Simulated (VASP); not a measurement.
# RbCl: thermal expansion, part 3 of 5

How fast does RbCl expand on heating, by the quasi-harmonic approximation? The start is a cell from a database of measured crystal structures.

VASP 6.6.1; PBEsol; plane waves and PAW (Rb_sv, Cl).

So far. Step 6 (Static energy at fixed volume, volume scale 1.02): Little changed from the start: no atom moved by 0.005 Å and no cell edge by 0.1 %.

The database entry behind the starting cell differs from later determinations by our own check (about 0.5 % short), so it need not match the best structure at ambient conditions.

## (7) Force constants in the supercell, volume scale 1.02

System of this step: RbCl. The cell holds 54 atoms: 27 Rb and 27 Cl. Cell: a = 13.982 Å, b = 13.982 Å, c = 13.982 Å, α = 60.0°, β = 60.0°, γ = 60.0°. It derives from RbCl, repeated 3×3×3.

INCAR

```
SYSTEM = RbCl
PREC = Accurate
ENCUT = 400
EDIFF = 1E-07
NELM = 100
ISMEAR = 0
SIGMA = 0.05
LREAL = .FALSE.
ALGO = Normal
GGA = PS
NBANDS = 264
LWAVE = .FALSE.
LCHARG = .FALSE.
KPAR = 4
IBRION = 6
NSW = 1
NFREE = 2
POTIM = 0.015
ISIF = 0
ADDGRID = .TRUE.
```

POSCAR

```
RbCl
1.0
    0.0000000000      9.8870482533      9.8870482533
    9.8870482533      0.0000000000      9.8870482533
    9.8870482533      9.8870482533      0.0000000000
Rb Cl
27 27
Direct
    0.0000000000      0.0000000000      0.0000000000
    0.0000000000      0.0000000000      0.3333333333
    0.0000000000      0.0000000000      0.6666666667
    0.0000000000      0.3333333333      0.0000000000
    0.0000000000      0.3333333333      0.3333333333
    0.0000000000      0.3333333333      0.6666666667
    0.0000000000      0.6666666667      0.0000000000
    0.0000000000      0.6666666667      0.3333333333
    0.0000000000      0.6666666667      0.6666666667
    0.3333333333      0.0000000000      0.0000000000
    0.3333333333      0.0000000000      0.3333333333
    0.3333333333      0.0000000000      0.6666666667
    0.3333333333      0.3333333333      0.0000000000
    0.3333333333      0.3333333333      0.3333333333
    0.3333333333      0.3333333333      0.6666666667
    0.3333333333      0.6666666667      0.0000000000
    0.3333333333      0.6666666667      0.3333333333
    0.3333333333      0.6666666667      0.6666666667
    0.6666666667      0.0000000000      0.0000000000
    0.6666666667      0.0000000000      0.3333333333
    0.6666666667      0.0000000000      0.6666666667
    0.6666666667      0.3333333333      0.0000000000
    0.6666666667      0.3333333333      0.3333333333
    0.6666666667      0.3333333333      0.6666666667
    0.6666666667      0.6666666667      0.0000000000
    0.6666666667      0.6666666667      0.3333333333
    0.6666666667      0.6666666667      0.6666666667
    0.1666666667      0.1666666667      0.1666666667
    0.1666666667      0.1666666667      0.5000000000
    0.1666666667      0.1666666667      0.8333333333
    0.1666666667      0.5000000000      0.1666666667
    0.1666666667      0.5000000000      0.5000000000
    0.1666666667      0.5000000000      0.8333333333
    0.1666666667      0.8333333333      0.1666666667
    0.1666666667      0.8333333333      0.5000000000
    0.1666666667      0.8333333333      0.8333333333
    0.5000000000      0.1666666667      0.1666666667
    0.5000000000      0.1666666667      0.5000000000
    0.5000000000      0.1666666667      0.8333333333
    0.5000000000      0.5000000000      0.1666666667
    0.5000000000      0.5000000000      0.5000000000
    0.5000000000      0.5000000000      0.8333333333
    0.5000000000      0.8333333333      0.1666666667
    0.5000000000      0.8333333333      0.5000000000
    0.5000000000      0.8333333333      0.8333333333
    0.8333333333      0.1666666667      0.1666666667
    0.8333333333      0.1666666667      0.5000000000
    0.8333333333      0.1666666667      0.8333333333
    0.8333333333      0.5000000000      0.1666666667
    0.8333333333      0.5000000000      0.5000000000
    0.8333333333      0.5000000000      0.8333333333
    0.8333333333      0.8333333333      0.1666666667
    0.8333333333      0.8333333333      0.5000000000
    0.8333333333      0.8333333333      0.8333333333
```

KPOINTS

```
Automatic mesh
0
Gamma
2 2 2
0 0 0
```

PAW data sets: Rb_sv and Cl (PBE family, release 64).

On the command line:

```sh
mpirun -np 12 vasp_std
```

What it wrote:

```text
[banner, memory and clock lines left out]
running   12 mpi-ranks, on    1 nodes
[...]
[... a notice as in an earlier step ...]

 [... a notice as in an earlier step ...]

 [... a notice as in an earlier step ...]

 LDA part: xc-table for (Slater+PW92), standard interpolation
 POSCAR, INCAR and KPOINTS ok, starting setup
[...]
entering main loop
       N       E                     dE             d eps       ncg     rms          rms(c)
DAV:   1     0.299621871499E+04    0.29962E+04   -0.16342E+05  1584   0.115E+03
DAV:   2     0.135176095235E+03   -0.28610E+04   -0.27815E+04  2043   0.270E+02
DAV:   3    -0.184323273129E+03   -0.31950E+03   -0.31852E+03  1926   0.891E+01
DAV:   4    -0.194010653469E+03   -0.96874E+01   -0.96698E+01  2133   0.170E+01
[...]
DAV:  14    -0.186148877891E+03    0.29866E-06   -0.66404E-06  2064   0.421E-03    0.689E-03
DAV:  15    -0.186148877114E+03    0.77724E-06   -0.16446E-06  1917   0.194E-03    0.153E-03
DAV:  16    -0.186148877138E+03   -0.24305E-07   -0.42181E-07  1308   0.106E-03
   1 F= -.18614888E+03 E0= -.18614888E+03  d E =-.205704E-15
[... from here on, the cycles between the ionic steps are left out ...]
   2 F= -.18614869E+03 E0= -.18614869E+03  d E =-.175523E-15
   3 F= -.18614869E+03 E0= -.18614869E+03  d E =-.173593E-15
   4 F= -.18614870E+03 E0= -.18614870E+03  d E =-.180731E-15
   5 F= -.18614870E+03 E0= -.18614870E+03  d E =-.207355E-15
 Finite differences progress:
  Degree of freedom:   2/  2
  Displacement:        2/  2
  Total:               4/  4
```

Elapsed: 22 min, on 12 MPI ranks of Intel Xeon 6975P-C (Granite Rapids), shared host; peak memory 22 GiB; 4.4 h of CPU time.

OUTCAR, selected parts (step 7):

```text
 POSITION                                       TOTAL-FORCE (eV/Angst)
 -----------------------------------------------------------------------------------
      0.00000      0.00000      0.00000         0.000125      0.000580      0.000580
      3.29568      3.29568      0.00000        -0.001971      0.000000      0.000015
      6.59137      6.59137      0.00000         0.000130      0.000576     -0.000576
      3.29568      0.00000      3.29568        -0.001971      0.000015      0.000000
      6.59137      3.29568      3.29568        -0.006265      0.000000      0.000000
      9.88705      6.59137      3.29568         0.000434      0.000707      0.000000
      6.59137      0.00000      6.59137         0.000130     -0.000576      0.000576
      9.88705      3.29568      6.59137         0.000434      0.000000      0.000707
     13.18273      6.59137      6.59137        -0.000034     -0.000001     -0.000001
      0.00000      3.29568      3.29568        -0.006964      0.000000      0.000000
      3.29568      6.59137      3.29568        -0.001971     -0.000015      0.000000
      6.59137      9.88705      3.29568         0.000440      0.000711      0.000000
      3.29568      3.29568      6.59137        -0.001971      0.000000     -0.000015
      6.59137      6.59137      6.59137         0.000130      0.000576      0.000576
[...]
-----------------------------------------------------------------------------------
    total drift:                                0.000635      0.000001     -0.000004

  FREE ENERGIE OF THE ION-ELECTRON SYSTEM (eV)
  ---------------------------------------------------
  free  energy   TOTEN  =      -186.1487026807 eV

  energy  without entropy=     -186.1487026807  energy(sigma->0) =     -186.14870268

[... 1 part as in an earlier step ...]

[... 2 further parts left out ...]
[key lines of the parts left out:]
E-fermi :  -1.6862
```

The vibrational free energy by temperature:

```csv
temperature (K),vibrational free energy (meV/atom)
0,16.2
40,15.3
80,9.93
120,0.416
160,-12.3
200,-27.4
240,-44.5
280,-63.3
320,-83.6
360,-105
400,-128
440,-152
480,-176
520,-202
```

## (8) Static energy at fixed volume, volume scale 1.04

System of this step: RbCl. Symmetry: Fm-3m, No. 225, cubic system. Conventional cell: a = 6.634 Å, b = 6.634 Å, c = 6.634 Å, α = 90.00°, β = 90.00°, γ = 90.00°. Nearest to Rb lie 6 Cl at 3.32 Å. Nearest to Cl lie 6 Rb at 3.32 Å. Farther neighbours and most contacts between anions are not listed.

INCAR

```
SYSTEM = RbCl
PREC = Accurate
ENCUT = 400
EDIFF = 1E-08
NELM = 100
ISMEAR = 0
SIGMA = 0.05
LREAL = .FALSE.
ALGO = Normal
GGA = PS
NBANDS = 14
LORBIT = 11
LWAVE = .FALSE.
LCHARG = .FALSE.
KPAR = 12
IBRION = 2
NSW = 30
ISIF = 4
EDIFFG = -0.002
```

POSCAR

```
RbCl
1.0
    0.0000000000      3.3170838881      3.3170838881
    3.3170838881      0.0000000000      3.3170838881
    3.3170838881      3.3170838881      0.0000000000
Rb Cl
1 1
Direct
    0.0000000000      0.0000000000      0.0000000000
    0.5000000000      0.5000000000      0.5000000000
```

KPOINTS

```
Automatic mesh
0
Gamma
9 9 9
0 0 0
```

On the command line:

```sh
mpirun -np 12 vasp_std
```

What it wrote:

```text
[... set-up lines as in an earlier step ...]
 entering main loop
       N       E                     dE             d eps       ncg     rms          rms(c)
DAV:   1     0.743472120329E+02    0.74347E+02   -0.58835E+03   980   0.805E+02
DAV:   2    -0.232747556170E+01   -0.76675E+02   -0.71461E+02  1424   0.160E+02
DAV:   3    -0.710569722309E+01   -0.47782E+01   -0.47556E+01  1276   0.421E+01
DAV:   4    -0.720500315613E+01   -0.99306E-01   -0.99287E-01  1402   0.641E+00
[...]
DAV:  14    -0.689048087632E+01   -0.11853E-07   -0.17774E-07  1052   0.263E-03    0.293E-04
DAV:  15    -0.689048083913E+01    0.37195E-07   -0.11086E-08   972   0.711E-04    0.198E-04
DAV:  16    -0.689048084395E+01   -0.48237E-08   -0.16101E-09   640   0.287E-04
   1 F= -.68904808E+01 E0= -.68904808E+01  d E =-.689048E+01
[...]
reached required accuracy - stopping structural energy minimisation
```

Wall time 3.4 s (12 MPI ranks); peak memory 2.3 GiB.

Parts of OUTCAR (step 8):

```text
  Total       -0.2720386     -0.2720386     -0.2720386      0.0000000      0.0000000      0.0000000
  in kB       -5.9709267     -5.9709267     -5.9709267      0.0000000      0.0000000      0.0000000
  external PRESSURE =      -5.9709267 kB  Pullay stress =       0.0000000 kB

 POSITION                                       TOTAL-FORCE (eV/Angst)
 -----------------------------------------------------------------------------------
      0.00000      0.00000      0.00000        -0.000000      0.000000     -0.000000
      3.31708      3.31708      3.31708         0.000000      0.000000      0.000000
 -----------------------------------------------------------------------------------
    total drift:                                0.000000     -0.000000     -0.000000

  FREE ENERGIE OF THE ION-ELECTRON SYSTEM (eV)
  ---------------------------------------------------
  free  energy   TOTEN  =        -6.8904808439 eV

  energy  without entropy=       -6.8904808439  energy(sigma->0) =       -6.89048084

[... 2 parts as in an earlier step ...]

[... 2 further parts left out ...]
[key lines of the parts left out:]
E-fermi :  -1.7763
```

Little changed from the start: no atom moved by 0.005 Å and no cell edge by 0.1 %.

## (9) Force constants in the supercell, volume scale 1.04

System of this step: RbCl. The cell holds 54 atoms: 27 Rb and 27 Cl. Cell: a = 14.073 Å, b = 14.073 Å, c = 14.073 Å, α = 60.0°, β = 60.0°, γ = 60.0°. It derives from RbCl, repeated 3×3×3.

INCAR

```
SYSTEM = RbCl
PREC = Accurate
ENCUT = 400
EDIFF = 1E-07
NELM = 100
ISMEAR = 0
SIGMA = 0.05
LREAL = .FALSE.
ALGO = Normal
GGA = PS
NBANDS = 264
LWAVE = .FALSE.
LCHARG = .FALSE.
KPAR = 4
IBRION = 6
NSW = 1
NFREE = 2
POTIM = 0.015
ISIF = 0
ADDGRID = .TRUE.
```

POSCAR

```
RbCl
1.0
    0.0000000000      9.9512516643      9.9512516643
    9.9512516643      0.0000000000      9.9512516643
    9.9512516643      9.9512516643      0.0000000000
Rb Cl
27 27
Direct
    0.0000000000      0.0000000000      0.0000000000
    0.0000000000      0.0000000000      0.3333333333
    0.0000000000      0.0000000000      0.6666666667
    0.0000000000      0.3333333333      0.0000000000
    0.0000000000      0.3333333333      0.3333333333
    0.0000000000      0.3333333333      0.6666666667
    0.0000000000      0.6666666667      0.0000000000
    0.0000000000      0.6666666667      0.3333333333
    0.0000000000      0.6666666667      0.6666666667
    0.3333333333      0.0000000000      0.0000000000
    0.3333333333      0.0000000000      0.3333333333
    0.3333333333      0.0000000000      0.6666666667
    0.3333333333      0.3333333333      0.0000000000
    0.3333333333      0.3333333333      0.3333333333
    0.3333333333      0.3333333333      0.6666666667
    0.3333333333      0.6666666667      0.0000000000
    0.3333333333      0.6666666667      0.3333333333
    0.3333333333      0.6666666667      0.6666666667
    0.6666666667      0.0000000000      0.0000000000
    0.6666666667      0.0000000000      0.3333333333
    0.6666666667      0.0000000000      0.6666666667
    0.6666666667      0.3333333333      0.0000000000
    0.6666666667      0.3333333333      0.3333333333
    0.6666666667      0.3333333333      0.6666666667
    0.6666666667      0.6666666667      0.0000000000
    0.6666666667      0.6666666667      0.3333333333
    0.6666666667      0.6666666667      0.6666666667
    0.1666666667      0.1666666667      0.1666666667
    0.1666666667      0.1666666667      0.5000000000
    0.1666666667      0.1666666667      0.8333333333
    0.1666666667      0.5000000000      0.1666666667
    0.1666666667      0.5000000000      0.5000000000
    0.1666666667      0.5000000000      0.8333333333
    0.1666666667      0.8333333333      0.1666666667
    0.1666666667      0.8333333333      0.5000000000
    0.1666666667      0.8333333333      0.8333333333
    0.5000000000      0.1666666667      0.1666666667
    0.5000000000      0.1666666667      0.5000000000
    0.5000000000      0.1666666667      0.8333333333
    0.5000000000      0.5000000000      0.1666666667
    0.5000000000      0.5000000000      0.5000000000
    0.5000000000      0.5000000000      0.8333333333
    0.5000000000      0.8333333333      0.1666666667
    0.5000000000      0.8333333333      0.5000000000
    0.5000000000      0.8333333333      0.8333333333
    0.8333333333      0.1666666667      0.1666666667
    0.8333333333      0.1666666667      0.5000000000
    0.8333333333      0.1666666667      0.8333333333
    0.8333333333      0.5000000000      0.1666666667
    0.8333333333      0.5000000000      0.5000000000
    0.8333333333      0.5000000000      0.8333333333
    0.8333333333      0.8333333333      0.1666666667
    0.8333333333      0.8333333333      0.5000000000
    0.8333333333      0.8333333333      0.8333333333
```

KPOINTS

```
Automatic mesh
0
Gamma
2 2 2
0 0 0
```

On the command line:

```sh
mpirun -np 12 vasp_std
```

What it wrote:

```text
[... set-up lines as in an earlier step ...]
 entering main loop
       N       E                     dE             d eps       ncg     rms          rms(c)
DAV:   1     0.300125781980E+04    0.30013E+04   -0.16290E+05  1584   0.115E+03
DAV:   2     0.133399283165E+03   -0.28679E+04   -0.27933E+04  2052   0.269E+02
DAV:   3    -0.184260947603E+03   -0.31766E+03   -0.31665E+03  1926   0.892E+01
DAV:   4    -0.194095389015E+03   -0.98344E+01   -0.98170E+01  2151   0.169E+01
[...]
DAV:  14    -0.186046788722E+03   -0.80176E-06   -0.72324E-06  1992   0.438E-03    0.641E-03
DAV:  15    -0.186046787954E+03    0.76830E-06   -0.11973E-06  1899   0.168E-03    0.140E-03
DAV:  16    -0.186046788018E+03   -0.64330E-07   -0.40119E-07  1290   0.103E-03
   1 F= -.18604679E+03 E0= -.18604679E+03  d E =-.330628E-11
[...]
2 F= -.18604662E+03 E0= -.18604662E+03  d E =-.288790E-11
[...]
3 F= -.18604662E+03 E0= -.18604662E+03  d E =-.292886E-11
[...]
4 F= -.18604663E+03 E0= -.18604663E+03  d E =-.295731E-11
[...]
5 F= -.18604663E+03 E0= -.18604663E+03  d E =-.308491E-11
 Finite differences progress:
  Degree of freedom:   2/  2
  Displacement:        2/  2
  Total:               4/  4
```

The job ended after 23 min (12 MPI ranks; peak memory 22 GiB).

OUTCAR, selected parts (step 9):

```text
 POSITION                                       TOTAL-FORCE (eV/Angst)
 -----------------------------------------------------------------------------------
      0.00000      0.00000      0.00000         0.000132      0.000541      0.000541
      3.31708      3.31708      0.00000        -0.001950      0.000000      0.000013
      6.63417      6.63417      0.00000         0.000135      0.000538     -0.000538
      3.31708      0.00000      3.31708        -0.001950      0.000013      0.000000
      6.63417      3.31708      3.31708        -0.005535      0.000000      0.000000
      9.95125      6.63417      3.31708         0.000417      0.000648      0.000000
      6.63417      0.00000      6.63417         0.000135     -0.000538      0.000538
      9.95125      3.31708      6.63417         0.000417      0.000000      0.000648
     13.26834      6.63417      6.63417        -0.000016     -0.000001     -0.000001
      0.00000      3.31708      3.31708        -0.006149      0.000000      0.000000
      3.31708      6.63417      3.31708        -0.001950     -0.000013      0.000000
      6.63417      9.95125      3.31708         0.000422      0.000652      0.000000
      3.31708      3.31708      6.63417        -0.001950      0.000000     -0.000013
      6.63417      6.63417      6.63417         0.000135      0.000538      0.000538
[...]
-----------------------------------------------------------------------------------
    total drift:                               -0.000136      0.000001     -0.000004

  FREE ENERGIE OF THE ION-ELECTRON SYSTEM (eV)
  ---------------------------------------------------
  free  energy   TOTEN  =      -186.0466265308 eV

  energy  without entropy=     -186.0466265308  energy(sigma->0) =     -186.04662653

[... 1 part as in an earlier step ...]

[... 2 further parts left out ...]
[key lines of the parts left out:]
E-fermi :  -1.8024
```

Vibrational free energy against temperature:

```csv
temperature (K),vibrational free energy (meV/atom)
0,15.6
40,14.6
80,9.01
120,-0.823
160,-13.8
200,-29.3
240,-46.8
280,-66.0
320,-86.7
360,-109
400,-132
440,-156
480,-181
520,-207
```

## (10) Static energy at fixed volume, volume scale 0.98

System of this step: RbCl. Symmetry: Fm-3m, No. 225, cubic system. Conventional cell: a = 6.504 Å, b = 6.504 Å, c = 6.504 Å, α = 90.00°, β = 90.00°, γ = 90.00°. Rb has 6 Cl at 3.25 Å nearest. Nearest to Cl lie 6 Rb at 3.25 Å. Farther neighbours and most contacts between anions are not listed.

INCAR

```
SYSTEM = RbCl
PREC = Accurate
ENCUT = 400
EDIFF = 1E-08
NELM = 100
ISMEAR = 0
SIGMA = 0.05
LREAL = .FALSE.
ALGO = Normal
GGA = PS
NBANDS = 14
LORBIT = 11
LWAVE = .FALSE.
LCHARG = .FALSE.
KPAR = 12
IBRION = 2
NSW = 30
ISIF = 4
EDIFFG = -0.002
```

POSCAR

```
RbCl
1.0
    0.0000000000      3.2520261836      3.2520261836
    3.2520261836      0.0000000000      3.2520261836
    3.2520261836      3.2520261836      0.0000000000
Rb Cl
1 1
Direct
    0.0000000000      0.0000000000      0.0000000000
    0.5000000000      0.5000000000      0.5000000000
```

KPOINTS

```
Automatic mesh
0
Gamma
9 9 9
0 0 0
```

On the command line:

```sh
mpirun -np 12 vasp_std
```

What it wrote:

```text
[... set-up lines as in an earlier step ...]
 entering main loop
       N       E                     dE             d eps       ncg     rms          rms(c)
DAV:   1     0.758221060577E+02    0.75822E+02   -0.60007E+03   980   0.809E+02
DAV:   2    -0.213108618973E+01   -0.77953E+02   -0.71775E+02  1390   0.166E+02
DAV:   3    -0.708574897841E+01   -0.49547E+01   -0.49317E+01  1326   0.433E+01
DAV:   4    -0.719294276802E+01   -0.10719E+00   -0.10718E+00  1344   0.659E+00
[...]
DAV:  14    -0.689385161890E+01   -0.82809E-08   -0.22761E-07  1010   0.304E-03    0.424E-04
DAV:  15    -0.689385157209E+01    0.46812E-07   -0.14085E-08   954   0.853E-04    0.216E-04
DAV:  16    -0.689385157137E+01    0.72237E-09   -0.12136E-09   598   0.274E-04
   1 F= -.68938516E+01 E0= -.68938516E+01  d E =-.689385E+01
[...]
reached required accuracy - stopping structural energy minimisation
```

Wall time 3.6 s (12 MPI ranks); peak memory 2.1 GiB; 35 s of CPU time.

Parts of OUTCAR (step 10):

```text
  Total        0.1463953      0.1463953      0.1463953     -0.0000000     -0.0000000      0.0000000
  in kB        3.4099321      3.4099321      3.4099321     -0.0000000     -0.0000000      0.0000000
  external PRESSURE =       3.4099321 kB  Pullay stress =       0.0000000 kB

 POSITION                                       TOTAL-FORCE (eV/Angst)
 -----------------------------------------------------------------------------------
      0.00000      0.00000      0.00000        -0.000000      0.000000     -0.000000
      3.25203      3.25203      3.25203         0.000000     -0.000000      0.000000
 -----------------------------------------------------------------------------------
    total drift:                                0.000000      0.000000      0.000000

  FREE ENERGIE OF THE ION-ELECTRON SYSTEM (eV)
  ---------------------------------------------------
  free  energy   TOTEN  =        -6.8938515714 eV

  energy  without entropy=       -6.8938515714  energy(sigma->0) =       -6.89385157

[... 2 parts as in an earlier step ...]

[... 2 further parts left out ...]
[key lines of the parts left out:]
E-fermi :  -1.5349
```

Little changed from the start: no atom moved by 0.005 Å and no cell edge by 0.1 %.

(Part 3 of 5 ends here.)

[Lines on the potential files, build, host, timing and source positions are cut from VASP's logs without a mark.]

[Logs are printed without paths, hosts, clocks, repeated set-up lines and the standing remarks that a program may print on its own settings, such as how far it seeks lower states.]

[Hosts, paths, dates, database ids (printed as entryN), source tags and the programs' standing remarks are cut or masked in the printed files.]

[In band tables of VASP the shares of atoms and orbitals are scaled to a sum of 1 inside the atoms' spheres.]
